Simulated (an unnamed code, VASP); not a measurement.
# Cross-check of SnS2 between VASP and the unnamed code, part 2 of 2

Aim: how closely do two programs agree when they are given the same cell, functional and k mesh? The cell is taken from a series of runs on this material, whose earlier steps may have relaxed, scaled, displaced or heated it; both programs get it as it stands.

VASP 6.6.1 and the unnamed code.

So far: Set-up; the unnamed code: relaxation of cell and atoms, LDA; VASP: relaxation of cell and atoms, LDA.

## 3. VASP: relaxation of cell and atoms, LDA (continued)

Level of this step: LDA; plane waves and PAW (Sn_d, S) (VASP).

Numbers of over 12 decimals in the logs are rounded to 6 here.

Parts of OUTCAR (step 3):

```text
ion  position               nearest neighbor table
   1  0.333  0.667  0.625-   3 2.56   3 2.56   3 2.56   6 2.56   6 2.56   6 2.56
   2  0.667  0.333  0.125-   4 2.56   4 2.56   4 2.56   5 2.56   5 2.56   5 2.56
   3  0.667  0.333  0.753-   1 2.56   1 2.56   1 2.56
   4  0.333  0.667  0.253-   2 2.56   2 2.56   2 2.56
   5  0.000  0.000  0.997-   2 2.56   2 2.56   2 2.56
   6  0.000  0.000  0.497-   1 2.56   1 2.56   1 2.56

  LATTYP: Found a hexagonal cell.
 ALAT       =     3.6351180000
 C/A-ratio  =     3.1448885566

 Subroutine GETGRP returns: Found 12 space group operations
 (whereof  6 operations were pure point group operations)

The static configuration has the point symmetry C_3v.
 The point group associated with its full space group is C_6v.

 Found     14 irreducible k-points:

   k-points           NKPTS =     14   k-points in BZ     NKDIM =     14   number of bands    NBANDS=     32

   dimension x,y,z NGX =    28 NGY =   28 NGZ =   84
   dimension x,y,z NGXF=    56 NGYF=   56 NGZF=  168

   ENCUT  =  500.0 eV  36.75 Ry    6.06 a.u.   6.63  6.63 20.84*2*pi/ulx,y,z

   NELECT =      52.0000    total number of electrons

 k-points in reciprocal lattice and weights: Automatic mesh
   0.00000000  0.00000000  0.00000000       0.014
   0.16666667 -0.00000000  0.00000000       0.083
   0.33333333  0.00000000  0.00000000       0.083
   0.50000000 -0.00000000  0.00000000       0.042
   0.16666667  0.16666667  0.00000000       0.083
   0.33333333  0.16666667  0.00000000       0.167
   0.33333333  0.33333333  0.00000000       0.028
   0.00000000  0.00000000  0.50000000       0.014
   0.16666667 -0.00000000  0.50000000       0.083
[...]
0.33333333  0.16666667  0.50000000       0.167
   0.33333333  0.33333333  0.50000000       0.028

 average (electrostatic) potential at core
       1-101.1652       2-101.1652       3 -85.9308       4 -85.9308       5 -85.9355
       6 -85.9355

 E-fermi :   5.5916

 k-point     1 :       0.0000    0.0000    0.0000
  band No.  band energies     occupation
    ...
     22       4.6096      2.00000
     23       4.6096      2.00000
     24       4.8078      2.00000
     25       4.8078      2.00000
     26       5.1535      2.00000
     27       6.8043      0.00000
     28       8.1660      0.00000
     29       8.4212      0.00000
     30       8.6249      0.00000
     31      10.0877      0.00000
    ...

 k-point     2 :       0.1667   -0.0000    0.0000
  band No.  band energies     occupation
    ...
     22       3.7166      2.00000
     23       3.8481      2.00000
     24       4.6346      2.00000
     25       4.9470      2.00000
     26       5.1156      2.00000
     27       7.6852      0.00000
     28       7.8986      0.00000
     29       9.3377      0.00000
     30       9.6204      0.00000
     31      10.5100      0.00000
    ...

 k-point     3 :       0.3333    0.0000    0.0000
  band No.  band energies     occupation
    ...
     22       3.1767      2.00000
     23       3.7304      2.00000
     24       4.3982      2.00000
     25       4.8154      2.00000
     26       4.8466      2.00000
     27       6.5724      0.00000
     28       7.0722      0.00000
     29       9.4773      0.00000
     30       9.8996      0.00000
     31      10.9550      0.00000
    ...

  Total        0.0110944      0.0110945     -0.0279223      0.0000000      0.0000000     -0.0000000
  in kB        0.1361884      0.1361884     -0.3427563      0.0000000      0.0000000     -0.0000000
  external PRESSURE =      -0.0234599 kB  Pullay stress =       0.0000000 kB

  energy-cutoff  :      500.00
  volume of cell :      130.52
      direct lattice vectors                 reciprocal lattice vectors
     3.631761897  0.000000000  0.000000000     0.275348447  0.158972477 -0.000000000
    -1.815880948  3.145198528 -0.000000000     0.000000000  0.317944954  0.000000000
     0.000000000  0.000000000 11.426437516    -0.000000000  0.000000000  0.087516341

 POSITION                                       TOTAL-FORCE (eV/Angst)
 -----------------------------------------------------------------------------------
     -0.00000      2.09680      7.14265        -0.000000      0.000000      0.000980
      1.81588      1.04840      1.42943         0.000000      0.000000      0.000980
      1.81588      1.04840      8.60737        -0.000000      0.000000      0.001312
     -0.00000      2.09680      2.89415         0.000000      0.000000      0.001312
     -1.81588      3.14520     11.38779         0.000000     -0.000000     -0.002292
      0.00000      0.00000      5.67457         0.000000      0.000000     -0.002292
 -----------------------------------------------------------------------------------
    total drift:                                0.000000      0.000928      0.000133

  FREE ENERGIE OF THE ION-ELECTRON SYSTEM (eV)
  ---------------------------------------------------
  free  energy   TOTEN  =       -30.1274832279 eV

  energy  without entropy=      -30.1274832279  energy(sigma->0) =      -30.12748323

 reached required accuracy - stopping structural energy minimisation

 total charge
# of ion       s       p       d       tot
------------------------------------------
    1        1.040   1.088  10.152  12.281
    2        1.040   1.088  10.152  12.281
    3        1.366   2.325   0.000   3.691
    4        1.366   2.325   0.000   3.691
    5        1.365   2.324   0.000   3.690
    6        1.365   2.324   0.000   3.690
--------------------------------------------------
tot          7.544  11.475  20.305  39.324

[... 3 further parts left out ...]
```

## 4. Differences

Known differences besides the potentials themselves: the two LDA forms differ slightly; the cutoff is 260 eV in the unnamed code and 500 eV in VASP; VASP's log shows a relativistic correction to its local exchange, the unnamed code's none; the unnamed code adds a Pulay correction to the stress that steers its cell, VASP none; the unnamed code's log warns that its cutoff lies below the recommended one. Total energies have different zeros and are not compared.

Both answers:

| quantity | unnamed code | VASP | difference |
| --- | --- | --- | --- |
| volume (Å³) | 130.83 | 130.52 | +0.23 % |
| edge a after relaxation, in the typed setting (Å) | 3.635 | 3.632 | +0.09 % |
| edge c after relaxation, in the typed setting (Å) | 11.432 | 11.426 | +0.05 % |

## 5. Outcome

| Property | Result |
| --- | --- |
| difference in volume (relaxation of cell and atoms, LDA) | 0.23 % |

In words: The difference in volume is 0.23 % (relaxation of cell and atoms, LDA), within the 1.2 % picked in this series as the mark of a large difference, as far as the stopping tolerances let one tell. Such differences can come from data sets, numerical settings and the points named under the comparisons, not from the functional's error against experiment.

Wall times of the underlying runs (cell relaxation, LDA, SnS2, 6 atoms, k-mesh 6×6×2), on shared hosts:

| program | cutoff | hardware | wall time |
| --- | --- | --- | --- |
| VASP | 500 eV | 2 MPI ranks of Intel Xeon Platinum 8375C at 2.90GHz (Ice Lake) | not given |
| unnamed code | 260 eV | 4 threads of Intel Xeon at 2.50GHz (Skylake/Cascade Lake) | 4.1 s |

[Lines on the potential files, build, host, timing and source positions are cut from VASP's logs without a mark.]

[Logs are printed without paths, hosts, clocks, repeated set-up lines and the standing remarks that a program may print on its own settings, such as how far it seeks lower states.]

[Hosts, paths, dates, database ids (printed as entryN), source tags and the programs' standing remarks are cut or masked in the printed files.]

[VASP runs that did not converge can be left out without a line of their own.]
